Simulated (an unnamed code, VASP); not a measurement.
**CaAl2Si6O16 (glassy CaAl2Si6O16) in two plane-wave programs**

Aim: how closely do two programs agree when they are given the same cell, functional and k mesh? Of the first pair: The structure shown is the start of the unnamed-code relaxation below; VASP solves that cell, so the two are compared at the walk's first step.

Calculated with the unnamed code; plane waves, with VASP 6.6.1 beside it; revPBE.

**1. Starting point**

The cell holds 125 atoms: 10 Al, 5 Ca, 80 O and 30 Si. Its edges and angles: a = 11.674 Å, b = 11.674 Å, c = 11.674 Å, α = 90.0°, β = 90.0°, γ = 90.0°. As first built, before any earlier steps moved the atoms or strained the cell (in the runner's words): 125 atoms (10 Al, 5 Ca, 80 O, 30 Si) placed at random at 2.61 g/cm^3, melted at 4500 K for 20 ps at fixed volume with the Morse and Coulomb pair potential with partial charges (Pedone, Malavasi, Menziani, Cormack and Segre, J. Phys. Chem. B 110, 11780 (2006)). Quenched from 4500 K to 300 K at 20 K/ps and fixed volume, held 20 ps at zero pressure.

**2. The unnamed code: relaxation, revPBE**

The unnamed code runs on its default PAW (the set named soft_2) files.

The two programs are compared at the cell with which this relaxation starts, whose forces are those of its first step.

The input, input.yaml:

```yaml
crystal:
  lattice:
    - [11.67372, 0.0, 0.0]
    - [0.0, 11.67372, 0.0]
    - [0.0, 0.0, 11.67372]
  atoms:
    - { symbol: Al, position: [0.1826, 0.21184, 0.50786] }
    - { symbol: Al, position: [0.33773, 0.00444, 0.5048] }
    - { symbol: Al, position: [0.06442, 0.45975, 0.18232] }
    - { symbol: Al, position: [0.66146, 0.33506, 0.83753] }
    - { symbol: Al, position: [0.78599, 0.11186, 0.22347] }
    - { symbol: Al, position: [0.23949, 0.78061, 0.41831] }
    - { symbol: Al, position: [0.41762, 0.74112, 0.65266] }
    - { symbol: Al, position: [0.6232, 0.37942, 0.41025] }
    - { symbol: Al, position: [0.37112, 0.52326, 0.53193] }
    - { symbol: Al, position: [0.96803, 0.06887, 0.51149] }
    - { symbol: Ca, position: [0.98806, 0.79039, 0.35547] }
    - { symbol: Ca, position: [0.15838, 0.06828, 0.03112] }
    - { symbol: Ca, position: [0.21504, 0.1547, 0.75376] }
    - { symbol: Ca, position: [0.07003, 0.66362, 0.01324] }
    - { symbol: Ca, position: [0.52544, 0.11995, 0.37384] }
    - { symbol: O, position: [0.17517, 0.93753, 0.76116] }
    - { symbol: O, position: [0.13613, 0.10258, 0.23613] }
    - { symbol: O, position: [0.30756, 0.72095, 0.30436] }
    - { symbol: O, position: [0.16487, 0.56519, 0.17994] }
    - { symbol: O, position: [0.57827, 0.4312, 0.12763] }
    - { symbol: O, position: [0.23492, 0.08753, 0.57195] }
    - { symbol: O, position: [0.93766, 0.50183, 0.26065] }
    - { symbol: O, position: [0.83298, 0.85761, 0.95915] }
    - { symbol: O, position: [0.90625, 0.97401, 0.40735] }
    - { symbol: O, position: [0.67468, 0.57056, 0.84666] }
    - { symbol: O, position: [0.32079, 0.85142, 0.52376] }
    - { symbol: O, position: [0.02851, 0.97642, 0.60418] }
    - { symbol: O, position: [0.7572, 0.81527, 0.72585] }
    - { symbol: O, position: [0.31507, 0.32027, 0.20687] }
    - { symbol: O, position: [0.48844, 0.31242, 0.35654] }
[... 89 atom lines left out ...]
    - { symbol: Si, position: [0.35368, 0.3485, 0.34099] }
    - { symbol: Si, position: [0.5905, 0.85798, 0.00702] }
    - { symbol: Si, position: [0.19728, 0.42213, 0.88008] }
    - { symbol: Si, position: [0.03835, 0.20249, 0.28677] }
    - { symbol: Si, position: [0.55514, 0.63351, 0.85851] }
    - { symbol: Si, position: [0.03942, 0.39939, 0.65912] }
kpoints:
  mp_grid: { grid: [1, 1, 1] }
hamiltonian:
  xc: revpbe
scf:
  occupations: { method: fermi_dirac, width: 0.05 }
output:
  forces: true
relax:
  f_tol: 0.05
  max_steps: 150
  cell: {}
```

On the command line:

```
dft run input.yaml --threads 4 --pin off --max-ram 8192MiB --backend cpu --events-out ev --progress --plain --runs-dir out
```

Numbers of over 12 decimals in the logs are rounded to 6 here.

The program printed:

```text
Engine: dft, aarch64-unknown-linux-gnu
Pseudopotentials: kind: paw
Pseudopotential: Al, paw, valence charge 3, recommended cutoff 420 eV (normal), Al.paw
Pseudopotential: Ca, paw, valence charge 10, recommended cutoff 420 eV (normal), Ca.paw
Pseudopotential: O, paw, valence charge 6, recommended cutoff 420 eV (normal), O.paw
Pseudopotential: Si, paw, valence charge 4, recommended cutoff 420 eV (normal), Si.paw
Functional definition: revPBE
  parameter kappa = 1.245
  parameter beta = 0.066725
  exchange = pbe_x(kappa = kappa, mu = beta*pi^2/3)
  correlation = pbe_c(beta = beta)
Crystal: 125 atoms, lattice volume = 1590.845 Å³
Basis set: ecut = 420 eV, 31103 PW (Γ), exchange–correlation on 160×160×160 points (8 copies of the dense FFT grid, shifted against one another)
Bands: 465, of which v1, the nominal top of the filled ones, is band 340 counted from 1 (339 counted from 0)
Symmetry: 1 space group operations
Space group: P1 (ITA 1), of the structure as read, at distance tolerance 1.2e-4 Å
k-points: 1
Non-local potential: Al, projectors of the file, l = 0: 2, l = 1: 2, l = 2: 1
Non-local potential: Ca, projectors of the file, l = 0: 3, l = 1: 2, l = 2: 2
Non-local potential: O, projectors of the file, l = 0: 2, l = 1: 2, l = 2: 1
Non-local potential: Si, projectors of the file, l = 0: 2, l = 1: 2, l = 2: 2
PAW form: soft (Blöchl's): semilocal exchange-correlation on the pseudo side does not see the compensation charge
PAW frozen core: Al, regenerated for the run's functional, and the local potential with it (the file was generated under x = pbe(κ = 0.804, μ = 0.219515), c = pbe(β = 0.066725))
PAW frozen core: Ca, regenerated for the run's functional, and the local potential with it (the file was generated under x = pbe(κ = 0.804, μ = 0.219515), c = pbe(β = 0.066725))
PAW frozen core: O, regenerated for the run's functional, and the local potential with it (the file was generated under x = pbe(κ = 0.804, μ = 0.219515), c = pbe(β = 0.066725))
PAW frozen core: Si, regenerated for the run's functional, and the local potential with it (the file was generated under x = pbe(κ = 0.804, μ = 0.219515), c = pbe(β = 0.066725))
PAW one-centre angular grid: Al, 110 points (default); XC on 64 Gauss nodes
PAW one-centre angular grid: Ca, 110 points (default); XC on 64 Gauss nodes
PAW one-centre angular grid: O, 110 points (default); XC on 64 Gauss nodes
PAW one-centre angular grid: Si, 110 points (default); XC on 64 Gauss nodes
Initial density: superposition of atomic densities (neutral atoms: chi_scale 0, normalization atom), corrected by the library's trained network
Initial wavefunctions: pseudopotential atomic-orbital guess
Functional: x = revpbe(κ = 1.245, μ = 0.219515), c = pbe(β = 0.066725)
SCF iter   1: F=—  HF=-79267.599940 eV  |F-HF|=—  |Δ(HF+E_count)|=         —  Δρ=3.53e-3  dr2=2.30e-1  ethr=1.77e-3  ⟨swp⟩=7.0  Hψ=2391  notcnv=0  defer=96
preconditioner: auto → Resta (q_TF=auto, 2.368 Å⁻¹)  ε∞=3.2  [insulator: Δε(μ)=3.652 eV  Ē_g=16.142 eV  σ=0.050 eV  W_gap=1.00  n_scr=364 (ndim 8)  ℏωp=24.1 eV  f_vac=0.110  D(μ)=0.00/eV (n_scr^D=0)  ε∞_Penn≈3.2]
SCF iter   2: F=—  HF=-79267.586586 eV  |F-HF|=—  |Δ(HF+E_count)|=   1.34e-2  Δρ=1.83e-3  dr2=4.33e-2  ethr=3.38e-5  ⟨swp⟩=2.0  Hψ=766  notcnv=0  defer=117
SCF iter   3: F=—  HF=-79267.592577 eV  |F-HF|=—  |Δ(HF+E_count)|=   5.99e-3  Δρ=6.82e-4  dr2=1.11e-2  ethr=6.37e-6  ⟨swp⟩=2.0  Hψ=584  notcnv=0  defer=117
SCF iter   4: F=—  HF=-79267.594252 eV  |F-HF|=—  |Δ(HF+E_count)|=   1.67e-3  Δρ=1.99e-4  dr2=6.88e-4  ethr=1.63e-6  ⟨swp⟩=2.0  Hψ=593  notcnv=0  defer=117
SCF iter   5: F=—  HF=-79267.594790 eV  |F-HF|=—  |Δ(HF+E_count)|=   5.38e-4  Δρ=1.50e-4  dr2=3.04e-4  ethr=1.01e-7  ⟨swp⟩=2.0  Hψ=626  notcnv=0  defer=117
SCF iter   6: F=—  HF=-79267.594816 eV  |F-HF|=—  |Δ(HF+E_count)|=   2.61e-5  Δρ=3.38e-5  dr2=1.90e-5  ethr=4.47e-8  ⟨swp⟩=2.0  Hψ=593  notcnv=0  defer=117
SCF iter   7: F=—  HF=-79267.594417 eV  |F-HF|=—  |Δ(HF+E_count)|=   3.99e-4  Δρ=1.95e-5  dr2=5.08e-6  ethr=2.79e-9  ⟨swp⟩=2.0  Hψ=805  notcnv=0  defer=120
SCF iter   8: F=—  HF=-79267.594420 eV  |F-HF|=—  |Δ(HF+E_count)|=   3.14e-6  Δρ=7.12e-6  dr2=7.15e-7  ethr=7.47e-10  ⟨swp⟩=2.0  Hψ=593  notcnv=0  defer=120
SCF iter   9: F=-79267.594421 eV  HF=-79267.594421 eV  |F-HF|=5.68e-8  |Δ(HF+E_count)|=   9.15e-7  Δρ=2.56e-6  dr2=9.80e-8  ethr=1.47e-11  ⟨swp⟩=3.0  Hψ=1406  notcnv=0
SCF 1 converged in 9 iterations: F = -79267.594421 eV  dr2 = 9.80e-8
  greatest PAW one-centre occupation: 0.995 electrons in one spin orbital (limit 2), on the Ca atom at site 12 (counted from 0), in its partial waves of l = 0
[...]
- { symbol: O, position: [0.161599, 0.559129, 0.170563] }
    - { symbol: O, position: [0.578413, 0.445007, 0.141132] }
    - { symbol: O, position: [0.231443, 0.095238, 0.564624] }
    - { symbol: O, position: [0.954164, 0.507814, 0.279897] }
    - { symbol: O, position: [0.836076, 0.859846, 0.962134] }
    - { symbol: O, position: [0.885003, 0.987971, 0.404020] }
    - { symbol: O, position: [0.685764, 0.591984, 0.852452] }
    - { symbol: O, position: [0.319489, 0.844977, 0.523632] }
    - { symbol: O, position: [0.028501, 0.953216, 0.581224] }
    - { symbol: O, position: [0.755805, 0.820243, 0.735914] }
    - { symbol: O, position: [0.322957, 0.348846, 0.209271] }
    - { symbol: O, position: [0.507521, 0.319456, 0.359916] }
    - { symbol: O, position: [0.894957, 0.677010, 0.860234] }
    - { symbol: O, position: [0.751976, 0.837761, 0.329819] }
    - { symbol: O, position: [0.923196, 0.364277, 0.617216] }
    - { symbol: O, position: [0.092784, 0.364322, 0.783126] }
    - { symbol: O, position: [0.728641, 0.295432, 0.494435] }
    - { symbol: O, position: [0.904187, 0.174942, 0.246363] }
    - { symbol: O, position: [0.998107, 0.447922, 0.052341] }
    - { symbol: O, position: [0.572347, 0.769628, 0.910159] }
    - { symbol: O, position: [0.499149, 0.574745, 0.965087] }
    - { symbol: O, position: [0.903349, 0.740061, 0.530163] }
    - { symbol: O, position: [0.371381, 0.037039, 0.773930] }
    - { symbol: O, position: [0.676820, 0.235079, 0.184543] }
[...]
- { symbol: O, position: [0.200952, 0.312593, -0.00925896] }
    - { symbol: O, position: [0.538727, 0.835720, 0.636216] }
    - { symbol: O, position: [0.153855, 0.892710, 0.346808] }
    - { symbol: O, position: [0.882223, 0.151315, 0.588740] }
    - { symbol: O, position: [0.083863, 0.312474, 0.250748] }
    - { symbol: O, position: [0.602142, 0.038741, 0.758077] }
    - { symbol: O, position: [0.307246, 0.252227, 0.408404] }
    - { symbol: O, position: [0.485115, 0.219947, 0.711859] }
    - { symbol: Si, position: [0.887001, 0.930274, 0.079526] }
    - { symbol: Si, position: [0.811360, 0.572382, 0.813073] }
    - { symbol: Si, position: [0.277825, 0.635614, 0.183600] }
    - { symbol: Si, position: [0.752229, 0.954075, 0.403035] }
    - { symbol: Si, position: [0.829117, 0.529864, 0.315577] }
    - { symbol: Si, position: [0.817944, 0.271008, 0.604097] }
    - { symbol: Si, position: [0.466404, 0.493062, 0.067157] }
    - { symbol: Si, position: [0.320796, 0.294474, 0.080264] }
    - { symbol: Si, position: [0.823789, 0.638506, 0.553417] }
    - { symbol: Si, position: [0.298108, 0.920779, 0.804704] }
    - { symbol: Si, position: [0.576583, 0.641041, 0.458842] }
    - { symbol: Si, position: [0.665491, 0.065181, 0.886902] }
    - { symbol: Si, position: [0.064360, 0.877308, 0.691227] }
    - { symbol: Si, position: [0.312877, 0.858677, 0.063372] }
    - { symbol: Si, position: [0.425815, 0.351789, 0.734225] }
    - { symbol: Si, position: [0.216234, -0.00983546, 0.275074] }
    - { symbol: Si, position: [0.684776, 0.742921, 0.254298] }
    - { symbol: Si, position: [0.690543, 0.367593, 0.161034] }
    - { symbol: Si, position: [0.860092, 0.813444, 0.837045] }
    - { symbol: Si, position: [0.888773, 0.385329, -0.00982269] }
    - { symbol: Si, position: [0.141035, 0.647418, 0.590394] }
    - { symbol: Si, position: [0.669921, 0.830789, 0.621170] }
    - { symbol: Si, position: [0.924620, 0.123528, 0.921242] }
    - { symbol: Si, position: [0.480074, 0.079780, 0.699089] }
    - { symbol: Si, position: [0.368072, 0.356295, 0.343411] }
    - { symbol: Si, position: [0.573993, 0.848327, 0.019894] }
    - { symbol: Si, position: [0.205613, 0.393446, 0.871215] }
    - { symbol: Si, position: [0.035259, 0.189274, 0.281017] }
    - { symbol: Si, position: [0.555811, 0.640767, 0.860395] }
    - { symbol: Si, position: [0.054894, 0.395107, 0.646954] }
```

Wall time 8 min (4 threads of Arm Neoverse V1, shared host); peak memory 2.3 GiB.

Reading the cycles: dr2 is the Hartree energy of the density residual (eV), the measure of convergence; HF is the Harris–Foulkes estimate of the energy, which meets the free energy F at convergence.

**3. VASP: single point, revPBE, start cell, pair 1**

The same cell, functional, mesh and smearing now go to VASP, with its own data sets.

Lines of VASP's logs that name or quote its potential files are left out.

The input, INCAR:

```
SYSTEM = CaAl2Si6O16
PREC = Accurate
ENCUT = 520
EDIFF = 1E-06
NELM = 120
ISMEAR = -1
SIGMA = 0.05
LREAL = Auto
ALGO = Normal
GGA = RE
NBANDS = 432
LORBIT = 11
LWAVE = .FALSE.
LCHARG = .FALSE.
ISIF = 2
LASPH = .TRUE.
GGA_COMPAT = .FALSE.
EFERMI = MIDGAP
NCORE = 4
```

The input, POSCAR:

```
CaAl2Si6O16
1.0
   11.6737200000      0.0000000000      0.0000000000
    0.0000000000     11.6737200000      0.0000000000
    0.0000000000      0.0000000000     11.6737200000
Al Ca O Si
10 5 80 30
Direct
    0.1825981778      0.2118433541      0.5078586774
    0.3377329592      0.0044373173      0.5048005263
    0.0644181975      0.4597506193      0.1823240578
    0.6614601001      0.3350602893      0.8375307957
    0.7859876715      0.1118580881      0.2234677549
    0.2394866418      0.7806080667      0.4183071035
    0.4176218035      0.7411176557      0.6526625617
    0.6232032291      0.3794163300      0.4102462625
    0.3711242003      0.5232607943      0.5319298390
    0.9680290430      0.0688726473      0.5114907673
    0.9880569347      0.7903907238      0.3554736622
    0.1583813900      0.0682815761      0.0311211850
    0.2150385653      0.1546979026      0.7537614402
    0.0700290910      0.6636187950      0.0132434220
    0.5254366217      0.1199531940      0.3738397015
    0.1751712393      0.9375331942      0.7611626799
    0.1361262734      0.1025808397      0.2361286719
    0.3075626279      0.7209527040      0.3043588505
    0.1648660410      0.5651925864      0.1799426404
    0.5782732497      0.4311993092      0.1276285537
    0.2349208307      0.0875299390      0.5719513574
    0.9376616880      0.5018280377      0.2606538447
    0.8329821171      0.8576100849      0.9591458421
    0.9062492505      0.9740082853      0.4073508702
    0.6746778234      0.5705636250      0.8466624178
    0.3207889173      0.8514166864      0.5237576368
    0.0285084789      0.9764239677      0.6041775886
    0.7571965063      0.8152671128      0.7258525988
    0.3150666626      0.3202663761      0.2068663631
    0.4884389895      0.3124196914      0.3565358772
[... 89 atom lines left out ...]
    0.3536833160      0.3485007350      0.3409881340
    0.5904972879      0.8579784336      0.0070243247
    0.1972807297      0.4221276508      0.8800793577
    0.0383510997      0.2024890095      0.2867723399
    0.5551358093      0.6335084275      0.8585095411
    0.0394218809      0.3993928242      0.6591215140
```

The input, KPOINTS:

```
Automatic mesh
0
Gamma
1 1 1
0 0 0
```

Potentials, in the order of the species: Al, Ca_sv, O and Si (PBE family, release 64).

On the command line:

```
mpirun -np 16 vasp_gam
```

The program printed:

```text
[banner, memory and clock lines left out]
running   16 mpi-ranks, on    1 nodes
[...]
|                                                                             |
|               ----> ADVICE to this user running VASP <----                  |
|                                                                             |
|     You enforced a specific xc type in the INCAR file but a different       |
|     [... a line on the potential file left out ...]
|     I HOPE YOU KNOW WHAT YOU ARE DOING!                                     |
|                                                                             |

 LDA part: xc-table for (Slater+PW92), standard interpolation
 POSCAR, INCAR and KPOINTS ok, starting setup
[...]
entering main loop
       N       E                     dE             d eps       ncg     rms          rms(c)
DAV:   1     0.685096843581E+04    0.68510E+04   -0.40430E+05   864   0.157E+03
DAV:   2    -0.412448705944E+03   -0.72634E+04   -0.69946E+04  1064   0.402E+02
DAV:   3    -0.102773773214E+04   -0.61529E+03   -0.61107E+03  1032   0.128E+02
DAV:   4    -0.104389015756E+04   -0.16152E+02   -0.16083E+02  1096   0.209E+01
[...]
DAV:  18    -0.905618996510E+03   -0.41368E-05   -0.54629E-05  1008   0.148E-02    0.146E-02
DAV:  19    -0.905618997529E+03   -0.10188E-05   -0.69947E-06   992   0.799E-03    0.945E-03
DAV:  20    -0.905618998248E+03   -0.71868E-06   -0.89298E-06   936   0.679E-03
   1 F= -.90561900E+03 E0= -.90561900E+03  d E =-.316681E-14
```

From OUTCAR (step 3):

```text
  Total      108.3669149     80.8251784     76.5966827      2.8362487      0.8823113    -24.7046712
  in kB      109.1388755     81.4009432     77.1423255      2.8564530      0.8885965    -24.8806570
  external PRESSURE =      89.2273814 kB  Pullay stress =       0.0000000 kB

 POSITION                                       TOTAL-FORCE (eV/Angst)
 -----------------------------------------------------------------------------------
      2.13160      2.47300      5.92860         0.140927      1.211596     -0.664265
      3.94260      0.05180      5.89290        -0.425285     -1.750678      2.741917
[...]
1.18900      8.78620      7.66690        -0.027749      1.648042      1.686307
      8.48520      4.68990      3.37710         0.240777      0.543820      1.451357
      0.52500      6.18700      7.30980        -0.157634      2.626544     -1.446182
      9.11650      4.49820      0.88480         0.820236      0.672415     -0.812382
     11.28200     10.08540      9.12580        -1.259469      0.210935      2.368908
      1.56850      3.70000      7.03010         1.287309     -1.354260     -0.526435
      8.26980      0.59260      3.89320        -1.766221     -0.338218      1.808900
      3.59970      4.34020      9.48500        -0.817276     -0.343827     -0.017731
     10.84840      2.85280     11.42130        -0.737624      1.679524      1.059566
      7.68490      9.32220      1.39630        -0.315249      0.237627     -0.942000
      8.30960     10.58480      6.00670        -0.459442      1.371289      1.246264
[...]
-----------------------------------------------------------------------------------
    total drift:                                0.011831     -0.012441     -0.041870

  FREE ENERGIE OF THE ION-ELECTRON SYSTEM (eV)
  ---------------------------------------------------
  free  energy   TOTEN  =      -905.6189982476 eV

  energy  without entropy=     -905.6189982476  energy(sigma->0) =     -905.61899825

[... 3 further parts left out ...]
[key lines of the parts left out:]
E-fermi :   4.7845
```

The run ends at a pressure of 8.92 GPa, with forces up to 5.5 eV/Å.

**4. Comparison**

Known differences besides the potentials themselves: the cutoff is 420 eV in the unnamed code and 520 eV in VASP (PREC = Accurate, projectors in real space); the unnamed code makes its cores anew for this functional, VASP keeps those of its PBE data sets. Total energies have different zeros and are not compared.

Forces on 10 of the 125 atoms, those with the largest forces and the largest differences (eV/Å; atoms numbered as in POSCAR):

```tsv
atom	unnamed code x, y, z	VASP x, y, z
Al4	4.340, -2.805, -0.625	4.369, -2.823, -0.623
O40	1.606, 2.287, -0.376	1.653, 2.350, -0.379
O47	1.379, -3.861, -1.220	1.410, -3.882, -1.268
O71	-3.577, 2.562, 0.079	-3.598, 2.567, 0.075
O89	-5.214, 1.216, 0.760	-5.236, 1.182, 0.758
Si104	-1.738, 1.192, -2.016	-1.805, 1.096, -2.006
Si106	3.715, 1.382, -1.282	3.710, 1.409, -1.291
Si108	0.285, -0.133, -3.973	0.293, -0.120, -3.959
Si117	4.721, -2.602, -1.128	4.730, -2.581, -1.121
Si122	-1.976, -0.632, 0.347	-1.976, -0.712, 0.335
```

The forces differ by 23 meV/Å r.m.s., which is 1.7 % of the r.m.s. force of 1.331 eV/Å (both taken over all components).

**5. The unnamed code: relaxation, revPBE**

This run makes the geometry at which the two programs are then compared. The cell compared in this pair holds 1660.44 Å³, against 1590.84 Å³ for the pair before.

The structure compared here is the end of the unnamed-code relaxation.

This is the run of step 2 again, met here at its other cell.

(Part 1 of 2 ends here.)

[Lines on the potential files, build, host, timing and source positions are cut from VASP's logs without a mark.]

[Logs are printed without paths, hosts, clocks, repeated set-up lines and the standing remarks that a program may print on its own settings, such as how far it seeks lower states.]

[Hosts, paths, dates, database ids (printed as entryN), source tags and the programs' standing remarks are cut or masked in the printed files.]

[VASP runs that did not converge can be left out without a line of their own.]
